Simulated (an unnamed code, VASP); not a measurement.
# PtS2 in two plane-wave programs

One calculation is typed for both programs; each brings its own data sets. How far apart do they land? The cell is taken from a series of runs on this material, whose earlier steps may have relaxed, scaled, displaced or heated it; both programs get it as it stands.

Calculated with the unnamed code; plane waves, with VASP 6.6.1 beside it; PBE with D3(BJ).

**1. The starting structure**

It takes space group P-3m1 (No. 164, trigonal). Conventional cell: a = 3.585 Å, b = 3.585 Å, c = 4.752 Å, α = 90.00°, β = 90.00°, γ = 120.00°. S has 3 Pt at 2.40 Å nearest. Pt has 6 S at 2.40 Å nearest. Farther neighbours and most contacts between anions are not listed.

**2. The unnamed code: zone-centre phonons, PBE with D3(BJ)**

The unnamed code runs on its PAW soft_1 files.

Second derivatives magnify differences that forces hide, and they need a tight electronic threshold.

input.yaml reads:

```yaml
crystal:
  lattice:
    - [3.584872701, 0.0, 0.0]
    - [-1.7924363505, 3.1045908284, 0.0]
    - [0.0, 0.0, 4.7524440652]
  atoms:
    - { symbol: S, position: [0.3333333333, 0.6666666667, 0.2543103475] }
    - { symbol: S, position: [0.6666666667, 0.3333333333, 0.7456896525] }
    - { symbol: Pt, position: [0.0, 0.0, 0.0] }
kpoints:
  mp_grid: { grid: [12, 12, 8] }
hamiltonian:
  xc: pbe
  dispersion: d3bj
  pseudopotentials: { kind: paw, paw: { folder: soft_1 } }
scf:
  occupations: { method: gaussian, width: 0.01 }
output:
  eigenvalues: true
phonons:
  method: dfpt
```

Run with:

```bash
> dft run input.yaml --threads 4 --pin off --max-ram 10240MiB --backend cpu --events-out ev --progress --plain --runs-dir out
```

Numbers of over 12 decimals in the logs are rounded to 6 here.

The program printed:

```text
Engine: dft, x86_64-unknown-linux-gnu
Pseudopotentials: kind: paw
Pseudopotential: S, paw, valence charge 6, recommended cutoff 420 eV (normal), soft_1/S.paw
Pseudopotential: Pt, paw, valence charge 18, recommended cutoff 420 eV (normal), soft_1/Pt.paw
Functional definition: PBE
  parameter kappa = 0.804
  parameter beta = 0.066725
  exchange = pbe_x(kappa = kappa, mu = beta*pi^2/3)
  correlation = pbe_c(beta = beta)
Crystal: 3 atoms, lattice volume = 52.893 Å³
Basis set: ecut = 420 eV, 1005 PW (Γ), exchange–correlation on 48×48×64 points (8 copies of the dense FFT grid, shifted against one another)
Bands: 19, of which v1, the nominal top of the filled ones, is band 15 counted from 1 (14 counted from 0)
Symmetry: 12 space group operations
k-points: 320 of 1152 (irreducible under 2 space group operations, time reversal used)
Non-local potential: S, projectors of the file, l = 0: 2, l = 1: 2, l = 2: 1
Non-local potential: Pt, projectors of the file, l = 0: 3, l = 1: 2, l = 2: 2, l = 3: 1
PAW form: soft (Blöchl's): semilocal exchange-correlation on the pseudo side does not see the compensation charge
PAW one-centre angular grid: S, 110 points (default); XC on 64 Gauss nodes
PAW one-centre angular grid: Pt, 590 points (default); XC on 64 Gauss nodes
Initial density: superposition of atomic densities (chi_scale 0.1, normalization cell, long waves kept (reshape's long-wave potential 0.01 eV rms))
Initial wavefunctions: pseudopotential atomic-orbital guess
Functional: x = pbe(κ = 0.804, μ = 0.219515), c = pbe(β = 0.066725)
SCF iter   1: F=—  HF=-14331.679758 eV  |F-HF|=—  |Δ(HF+E_count)|=         —  Δρ=7.82e-2  dr2=2.87e0  ethr=3.10e-3  ⟨swp⟩=6.4  Hψ=34115  notcnv=0
preconditioner: auto → Resta (q_TF=auto, 2.482 Å⁻¹)  ε∞=7.3  [insulator: Δε(μ)=0.838 eV  Ē_g=9.564 eV  σ=0.010 eV  W_gap=1.00  n_scr=20 (ndim 8)  ℏωp=23.9 eV  f_vac=0.000  D(μ)=0.00/eV (n_scr^D=0)  ε∞_Penn≈7.3]
SCF iter   2: F=—  HF=-14331.248841 eV  |F-HF|=—  |Δ(HF+E_count)|=   4.31e-1  Δρ=3.68e-2  dr2=5.74e-1  ethr=3.10e-3  ⟨swp⟩=2.8  Hψ=12008  notcnv=0
SCF iter   3: F=—  HF=-14331.155713 eV  |F-HF|=—  |Δ(HF+E_count)|=   9.31e-2  Δρ=5.13e-3  dr2=8.54e-3  ethr=1.91e-3  ⟨swp⟩=2.7  Hψ=9657  notcnv=0
SCF iter   4: F=—  HF=-14331.156904 eV  |F-HF|=—  |Δ(HF+E_count)|=   1.19e-3  Δρ=7.28e-4  dr2=3.16e-4  ethr=2.85e-5  ⟨swp⟩=2.1  Hψ=12450  notcnv=0
SCF iter   5: F=—  HF=-14331.157154 eV  |F-HF|=—  |Δ(HF+E_count)|=   2.50e-4  Δρ=1.85e-4  dr2=1.96e-5  ethr=1.05e-6  ⟨swp⟩=2.0  Hψ=10878  notcnv=0
SCF iter   6: F=—  HF=-14331.157174 eV  |F-HF|=—  |Δ(HF+E_count)|=   2.04e-5  Δρ=4.14e-5  dr2=8.98e-7  ethr=6.55e-8  ⟨swp⟩=2.0  Hψ=9396  notcnv=0
SCF iter   7: F=—  HF=-14331.157176 eV  |F-HF|=—  |Δ(HF+E_count)|=   2.31e-6  Δρ=7.24e-6  dr2=2.83e-8  ethr=2.99e-9  ⟨swp⟩=2.0  Hψ=9600  notcnv=0
SCF iter   8: F=—  HF=-14331.157176 eV  |F-HF|=—  |Δ(HF+E_count)|=   5.52e-8  Δρ=1.74e-6  dr2=2.25e-9  ethr=9.42e-11  ⟨swp⟩=2.3  Hψ=10402  notcnv=0
SCF iter   9: F=—  HF=-14331.157176 eV  |F-HF|=—  |Δ(HF+E_count)|=   3.06e-9  Δρ=4.00e-7  dr2=1.13e-10  ethr=7.49e-12  ⟨swp⟩=2.0  Hψ=9276  notcnv=0
SCF iter  10: F=-14331.157176 eV  HF=-14331.157176 eV  |F-HF|=1.82e-11  |Δ(HF+E_count)|=  1.13e-10  Δρ=9.52e-8  dr2=3.74e-12  ethr=1.00e-12  ⟨swp⟩=7.0  Hψ=31100  notcnv=0
SCF 1 converged in 10 iterations: F = -14331.157176 eV  dr2 = 3.74e-12
  greatest PAW one-centre occupation: 1.000 electrons in one spin orbital (limit 2), on the Pt atom at site 2 (counted from 0), in its partial waves of l = 0
DFPT response loops at Γ: preconditioner auto → Resta (q_TF=auto, 2.482 Å⁻¹)  ε∞=17.5 (no band partly filled); β = 1.00, the filter's whole step (`scf.mixing.beta` (0.50) is not read by the response loops at its default; to damp them type it under 1.00, their step now; it binds the ground state too); Broyden in place of MSR1
SCF converged after 10 iterations
Free energy (F): -14331.157176 eV
Harris-Foulkes:  -14331.157176 eV  (|F-HF|=1.82e-11)
Internal energy: -14331.157176 eV  (E = F + TS)
E sigma→0 (E₀):  -14331.157176 eV
Fermi energy:    12.110152 eV
--- Per-component energies (eV) ---
  E_band       = -297.503097
  E_kinetic    = 806.311074
  E_local      = -2821.890118  (includes V_loc(G=0)·N_el)
  E_nonlocal   = 272.060064
  E_hartree    = 1109.556331
  E_xc         = -409.902684
  E_vxc        = -436.611410  (∫ρ·V_xc dr)
  E_paw        = -10700.445166  (= ΣΔE_a)
  E_vpaw       = -336.486510  (= ΣTr[D̂ρ^β])
  E_aug_tail   = 0.001137  (compensation charges beyond the density's cutoff)
  E_ewald      = -2585.522481
  E_disp       = -1.325334  (pairwise vdW)
  E_smearing   = -0.000000  (= −TS)
  E_closure    = 0.000000  (closes the sum)
  Σ components = -14331.157176   (vs F -14331.157176, Δ=0.00e0)
--- Band table (eV; the first three rows and the last of 320) ---
  k-point 0: bands = [... 11 lower, 9.6070, 10.4839, 10.4839, 12.0121, 13.3414, 13.3414, 15.8176, 17.0084]
  k-point 1: bands = [... 11 lower, 9.5698, 10.4095, 10.4095, 11.7362, 13.4751, 13.4751, 15.9676, 17.3062]
  k-point 2: bands = [... 11 lower, 9.4202, 10.2441, 10.2441, 11.1524, 13.7987, 13.7987, 16.3978, 17.9557]
  k-point 319: bands = [... 11 lower, 8.5439, 8.8272, 9.3088, 9.9112, 13.5195, 13.6716, 18.0655, 18.6563]
--- Phonons (Γ-DFPT): 4 representative perturbations + reference, on 320 of 1152 k-points (Σ response iterations 12) ---
  k mesh reduced under 2 symmetry operations, with k and −k counted as one. Each operation leaves every solved perturbation unchanged. A smaller set is not used because it would not reduce the number of displacements times k-points to solve
  ASR residual: 2.065e-5 → 0.000e0 eV/Å²; symmetrization residual: 6.804e-6 eV/Å²
  pairwise dispersion correction: d3bj (s6 = 1.0, s8 = 0.7875, a1 = 0.4289, a2_bohr = 4.4407), with the weights of each atom's references fixed at the reference crystal's, and the forces and stress that the weights' published response gives there kept as a pressure on the atom's counted neighbours (hamiltonian.dispersion)
  ASR residual per site (eV/Å²): 2.06e-5 2.06e-5 1.42e-5
  Γ frequencies (cm⁻¹): 0.00 0.00 0.00 293.21 293.21 301.58 301.58 319.31 329.11
  non-analytic LO–TO correction: not included (Born effective charges unavailable; polar crystals: no LO–TO splitting at Γ)
```

Elapsed: 24 s, on 4 threads of AMD EPYC 7B13 (Zen 3), shared host; peak memory 1.1 GiB.

(Continued in part 2 of 2.)

[Lines on the potential files, build, host, timing and source positions are cut from VASP's logs without a mark.]

[Logs are printed without paths, hosts, clocks, repeated set-up lines and the standing remarks that a program may print on its own settings, such as how far it seeks lower states.]

[Hosts, paths, dates, database ids (printed as entryN), source tags and the programs' standing remarks are cut or masked in the printed files.]

[VASP runs that did not converge can be left out without a line of their own.]
